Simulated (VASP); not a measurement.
# Sr3Ca (Pm-3m) in VASP: a series of runs

The runs below take Sr3Ca through single point, with BLYP, PBEsol, LDA.

Everything below comes from runs of VASP 6.6.1. Logs are shortened: lines on timing, memory, paths and dates and some standing lists are left out, and cuts for length are marked.

### Step 1. The cell of the first run

Symmetry: Pm-3m, No. 221, cubic system. The conventional cell has a = 5.989 Å, b = 5.989 Å, c = 5.989 Å, α = 90.00°, β = 90.00°, γ = 90.00°. Sr (site symmetry 4/mmm) has 8 Sr at 4.23 Å and 4 Ca at 4.23 Å within 5.6 Å. Within 5.6 Å of Ca (site symmetry m-3m) lie 12 Sr at 4.23 Å.

### Step 2. Single point, BLYP

Contents of INCAR:

```
SYSTEM = Sr3Ca
PREC = Accurate ; ENCUT = 500
EDIFF = 1E-6 ; ISMEAR = -1
SIGMA = 0.1 ; LREAL = .FALSE.
LASPH = .TRUE. ; NELM = 120
ALGO = Normal ; ISIF = 2
LWAVE = .FALSE. ; LCHARG = .FALSE.
GGA = B5 ; ALDAX = 1.0
AGGAX = 1.0 ; AGGAC = 1.0
ALDAC = 0.0 ; NBANDS = 28
GGA_COMPAT = .FALSE.
```

Contents of KPOINTS:

```
Automatic mesh
0
G
  4 4 4
  0 0 0
```

Contents of POSCAR:

```
Sr3Ca
1.0
    5.9887500000      0.0000000000      0.0000000000
    0.0000000000      5.9887500000      0.0000000000
    0.0000000000      0.0000000000      5.9887500000
Sr Ca
3 1
Direct
    0.0000000000      0.5000000000      0.5000000000
    0.5000000000      0.0000000000      0.5000000000
    0.5000000000      0.5000000000      0.0000000000
    0.0000000000      0.0000000000      0.0000000000
```

Potentials or basis: VASP PAW PBE potentials, release 64 (Sr_sv, Ca_sv).

On the command line:

```
$ cat potpaw_PBE.64/Sr_sv/POTCAR potpaw_PBE.64/Ca_sv/POTCAR > POTCAR
$ mpirun -np 1 vasp_std > vasp.out
```

OUTCAR:

```text
SYSTEM = Sr3Ca
   PREC = Accurate
   ENCUT = 500
   EDIFF = 1E-6
   ISMEAR = -1
   LREAL = .FALSE.
   LASPH = .TRUE.
   NELM = 120
   ISIF = 2
   GGA = B5

 ion  position               nearest neighbor table
   1  0.000  0.500  0.500-   2 4.23   3 4.23   3 4.23   2 4.23   2 4.23   3 4.23   3 4.23   2 4.23

   2  0.500  0.000  0.500-   1 4.23   3 4.23   3 4.23   1 4.23   3 4.23   3 4.23   1 4.23   1 4.23

   3  0.500  0.500  0.000-   1 4.23   2 4.23   1 4.23   2 4.23   2 4.23   2 4.23   1 4.23   1 4.23

   4  0.000  0.000  0.000-

  LATTYP: Found a simple cubic cell.
 ALAT       =     5.9887500000

  Lattice vectors:

 A1 = (   5.9887500000,   0.0000000000,   0.0000000000)
 A2 = (   0.0000000000,   5.9887500000,   0.0000000000)
 A3 = (   0.0000000000,   0.0000000000,   5.9887500000)

Analysis of symmetry for initial positions (statically):
=====================================================================
 Subroutine PRICEL returns:
 Original cell was already a primitive cell.

 Routine SETGRP: Setting up the symmetry group for a
 simple cubic supercell.

 Subroutine GETGRP returns: Found 48 space group operations
 (whereof 48 operations were pure point group operations)
 out of a pool of 48 trial point group operations.

The static configuration has the point symmetry O_h .

Analysis of symmetry for dynamics (positions and initial velocities):
=====================================================================
 Subroutine PRICEL returns:
 Original cell was already a primitive cell.

 Routine SETGRP: Setting up the symmetry group for a
 simple cubic supercell.

 Subroutine GETGRP returns: Found 48 space group operations
 (whereof 48 operations were pure point group operations)
 out of a pool of 48 trial point group operations.

The dynamic configuration has the point symmetry O_h .

 Subroutine INISYM returns: Found 48 space group operations
 (whereof 48 operations are pure point group operations),
 and found     1 'primitive' translations

----------------------------------------------------------------------------------------

                                     Primitive cell

  volume of cell :     214.7873

  direct lattice vectors                    reciprocal lattice vectors
[... 71 lines left out ...]
   LNONCOLLINEAR =      F non collinear calculations
   LSORBIT =      F    spin-orbit coupling
   LASPH  =      T    aspherical Exc in radial PAW
   ENCUT  =  500.0 eV  36.75 Ry    6.06 a.u.  10.92 10.92 10.92*2*pi/ulx,y,z
   NELM   =    120;   NELMIN=  2; NELMDL= -5     # of ELM steps
   EDIFF  = 0.1E-05   stopping-criterion for ELM
   LREAL  =      F    real-space projection
   EDIFFG = 0.1E-04   stopping-criterion for IOM
   NSW    =      0    number of steps for IOM
   IBRION =     -1    ionic relax: 0-MD 1-quasi-New 2-CG
   NFREE  =      0    steps in history (QN), initial steepest desc. (CG)
   ISIF   =      2    stress and relaxation
   ISYM   =      2    0-nonsym 1-usesym 2-fastsym
   POTIM  = 0.5000    time-step for ionic-motion
   TEBEG  =    0.0;   TEEND  =   0.0 temperature during run
   PSTRESS=    0.0 pullay stress
   NELECT =      40.0000    total number of electrons
   NUPDOWN=      -1.0000    fix difference up-down
   EMIN   =  10.00;   EMAX   =-10.00  energy-range for DOS
   EFERMI =   0.00;   METHOD = LEGACY
   ISMEAR =    -1;   SIGMA  =   0.10  broadening in eV -4-tet -1-fermi 0-gaus
   EFERMI_NEDOS =   21; number of points for ismear=-14 and -15
   IALGO  =     38    algorithm
   IMIX   =      4    mixing-type and parameters
     AMIX     =   0.40;   BMIX     =  1.00
     AMIX_MAG =   1.60;   BMIX_MAG =  1.00
  volume/ion in A,a.u.               =      53.70       362.36
  Fermi-wavevector in a.u.,A,eV,Ry     =   0.934886  1.766678 11.891652  0.874012
  Thomas-Fermi vector in A             =   2.061737
   LORBIT       =      0    0 simple, 1 ext, 2 COOP (PROOUT), +10 PAW based schemes
   GGA     = B5    functional components
   LHFCALC =     F    Hartree Fock is set to
   AEXX    =    0.0000 exact exchange contribution
   IVDW    =     0    specifies the selected vdW correction
   LEPSILON=     F    determine dielectric tensor
   LRPA    =     F    only Hartree local field effects (RPA)
 non-spin polarized calculation
  energy-cutoff  :      500.00
  volume of cell :      214.79
 maximum number of plane-waves:      5520
 NGX is ok and might be reduce to    48
   NGX = 21   NGY = 21   NGZ = 21

 number of electron      39.9999999 magnetization

 Free energy of the ion-electron system (eV)
  ---------------------------------------------------
  ext. energy  EPLUGINS =         0.00000000
  ---------------------------------------------------
  free energy    TOTEN  =        -4.09668348 eV

  energy without entropy =       -3.93734001  energy(sigma->0) =       -4.01701174

 E-fermi :   1.9556     XC(G=0):  -6.8782

 val. band max:        1.9210831842   @ k =   0.2500   0.2500   0.0000
 cond. band min:       1.9819498255   @ k =   0.5000   0.0000   0.0000
 fundamental gap:      0.0608666413
 Fermi energy:         1.9555905301

 k-point     1 :       0.0000    0.0000    0.0000
  band No.  band energies     occupation
      1     -40.4475      2.00000
      2     -34.7002      2.00000
      3     -34.6847      2.00000
      4     -34.6847      2.00000
      5     -21.5418      2.00000
      6     -21.5418      2.00000
[... 299 lines left out ...]
     27       3.8932      0.00000
     28       3.8955      0.00000

------------------------ aborting loop because EDIFF is reached ----------------------------------------

  FORCE on cell =-STRESS in cart. coord.  units (eV):
  Direction    XX          YY          ZZ          XY          YZ          ZX
  --------------------------------------------------------------------------------------
  -------------------------------------------------------------------------------------
  Total       -0.2077766     -0.2077766     -0.2077766     -0.0000000     -0.0000000      0.0000000
  in kB       -1.5498824     -1.5498824     -1.5498824     -0.0000000     -0.0000000      0.0000000
  external PRESSURE =      -1.5498824 kB  Pullay stress =       0.0000000 kB

 VOLUME and BASIS-vectors are now :
 -----------------------------------------------------------------------------
  energy-cutoff  :      500.00
  volume of cell :      214.79
      direct lattice vectors                 reciprocal lattice vectors
     5.988750000  0.000000000  0.000000000     0.166979754  0.000000000  0.000000000
     0.000000000  5.988750000  0.000000000     0.000000000  0.166979754  0.000000000
     0.000000000  0.000000000  5.988750000     0.000000000  0.000000000  0.166979754

 POSITION                                       TOTAL-FORCE (eV/Angst)
 -----------------------------------------------------------------------------------
      0.00000      2.99437      2.99437         0.000000      0.000000      0.000000
      2.99437      0.00000      2.99437         0.000000      0.000000      0.000000
      2.99437      2.99437      0.00000         0.000000      0.000000      0.000000
      0.00000      0.00000      0.00000         0.000000      0.000000      0.000000
 -----------------------------------------------------------------------------------
    total drift:                                0.000000     -0.000000     -0.000000

  FREE ENERGIE OF THE ION-ELECTRON SYSTEM (eV)
  ---------------------------------------------------
  free  energy   TOTEN  =        -4.0966834754 eV

  energy  without entropy=       -3.9373400118  energy(sigma->0) =       -4.01701174
```

Run time: 69 s. Hardware: 1 thread of AMD EPYC 9R45 (Zen 5), shared host; peak memory 0.3 GiB.

Results:

* Free energy: -4.0967 eV
* Pressure: -0.2 GPa
* Band gap on the k mesh: zero (bands 20 and 21 overlap by 0.16 eV)

Caveat: the PAW data sets were made with another functional, which shifts forces and pressure a little.

### Step 3. Single point, PBEsol

Contents of INCAR:

```
SYSTEM = Sr3Ca
PREC = Accurate
ENCUT = 500
EDIFF = 1E-6
ISMEAR = -1
SIGMA = 0.1
LREAL = .FALSE.
LASPH = .TRUE.
NELM = 120
ALGO = Normal
ISIF = 2
LWAVE = .FALSE.
LCHARG = .FALSE.
GGA = PS
NBANDS = 28
GGA_COMPAT = .FALSE.
```

KPOINTS is that of step 2.

POSCAR is that of step 2.

Potentials or basis: VASP PAW PBE potentials, release 64 (Sr_sv, Ca_sv).

On the command line:

```
$ cat potpaw_PBE.64/Sr_sv/POTCAR potpaw_PBE.64/Ca_sv/POTCAR > POTCAR
$ mpirun -np 1 vasp_std > vasp.out
```

Wall time 35 s (1 thread of AMD EPYC 9R45 (Zen 5), shared host); peak memory 0.3 GiB.

It converged, with:

```yaml
Free_energy: -7.6550 eV
Pressure: -1.0 GPa
Band_gap_on_the_k_mesh: zero (bands 20 and 21 overlap by 0.28 eV)
```

Levels at points of the mesh, in eV from the Fermi level:
```csv
k point,band 16,band 17,band 18,band 19,band 20,band 21,band 22,band 23,band 24,band 25
"(0.00, 0.00, 0.00)",-18.38,-3.63,-0.68,-0.44,-0.44,0.46,0.46,0.46,1.00,1.00
"(0.50, 0.00, 0.00)",-18.40,-2.40,-2.40,0.07,0.27,0.56,0.56,0.77,0.77,1.19
"(0.50, 0.50, 0.00)",-18.39,-1.44,-1.37,-1.37,-1.22,0.70,0.95,0.97,0.97,1.28
"(0.50, 0.50, 0.50)",-18.39,-1.26,-0.97,-0.97,-0.97,-0.01,-0.01,-0.01,0.18,2.01
```

Caveat: the PAW data sets were made with another functional, which shifts forces and pressure a little.

### Step 4. Single point, LDA

Contents of INCAR:

```
SYSTEM = Sr3Ca
ALGO     = Normal         ! electronic algorithm
EDIFF    = 1E-6           ! SCF threshold, eV
ENCUT    = 500            ! plane-wave cutoff, eV
GGA_COMPAT= .False.      
ISIF     = 2              ! what is computed and relaxed
ISMEAR   = -1             ! smearing method
LASPH    = .True.         ! aspherical terms in the spheres
LCHARG   = .True.         ! write CHGCAR
LELF     = .True.         ! ELF
LREAL    = .False.        ! projectors in reciprocal space
LVHAR    = .True.       
LWAVE    = .False.        ! write WAVECAR
NBANDS   = 28             ! bands
NELM     = 120            ! most SCF steps
PREC     = Accurate       ! precision mode
SIGMA    = 0.1            ! smearing width, eV
```

Contents of KPOINTS:

```
k-points
0
Gamma
  4 4 4
  0 0 0
```

POSCAR is that of step 3.

Potentials or basis: VASP PAW LDA potentials, release 64 (Sr_sv, Ca_sv).

On the command line:

```
$ cat potpaw_LDA.64/Sr_sv/POTCAR potpaw_LDA.64/Ca_sv/POTCAR > POTCAR
$ mpirun -np 1 vasp_std > vasp.out
```

Run time: 32 s. Hardware: 1 thread of AMD EPYC 9R45 (Zen 5), shared host; peak memory 0.24 GiB.

Results (log left out):

- Free energy: -7.7627 eV
- Pressure: -1.8 GPa
- Band gap on the k mesh: zero (bands 20 and 21 overlap by 0.21 eV)

Levels at points of the mesh, in eV from the Fermi level:
```
           k point  band 18  band 19  band 20  band 21  band 22  band 23
(0.00, 0.00, 0.00)    -0.71    -0.47    -0.47     0.40     0.40     0.40
(0.50, 0.00, 0.00)    -2.40     0.05     0.25     0.54     0.54     0.74
(0.50, 0.50, 0.00)    -1.38    -1.38    -1.23     0.67     0.91     0.92
(0.50, 0.50, 0.50)    -1.02    -1.02    -1.02     0.04     0.04     0.04
```

### Step 5. Summary

```csv
level,potentials or basis,gap on the mesh (eV),pressure (GPa)
BLYP,"VASP PAW PBE potentials, release 64 (Sr_sv, Ca_sv)",none,-0.2
PBEsol,"VASP PAW PBE potentials, release 64 (Sr_sv, Ca_sv)",none,-1.0
LDA,"VASP PAW LDA potentials, release 64 (Sr_sv, Ca_sv)",none,-1.8
```

Alike in all rows: task single point; no spin polarisation; cell as given; k mesh 4 × 4 × 4; cutoff (eV) 500; smearing fermi-dirac 0.1 eV.

Caveats: the PAW data sets were made with another functional, which shifts forces and pressure a little (at least some runs).

Absolute energies hang on the potentials; compare differences alone.
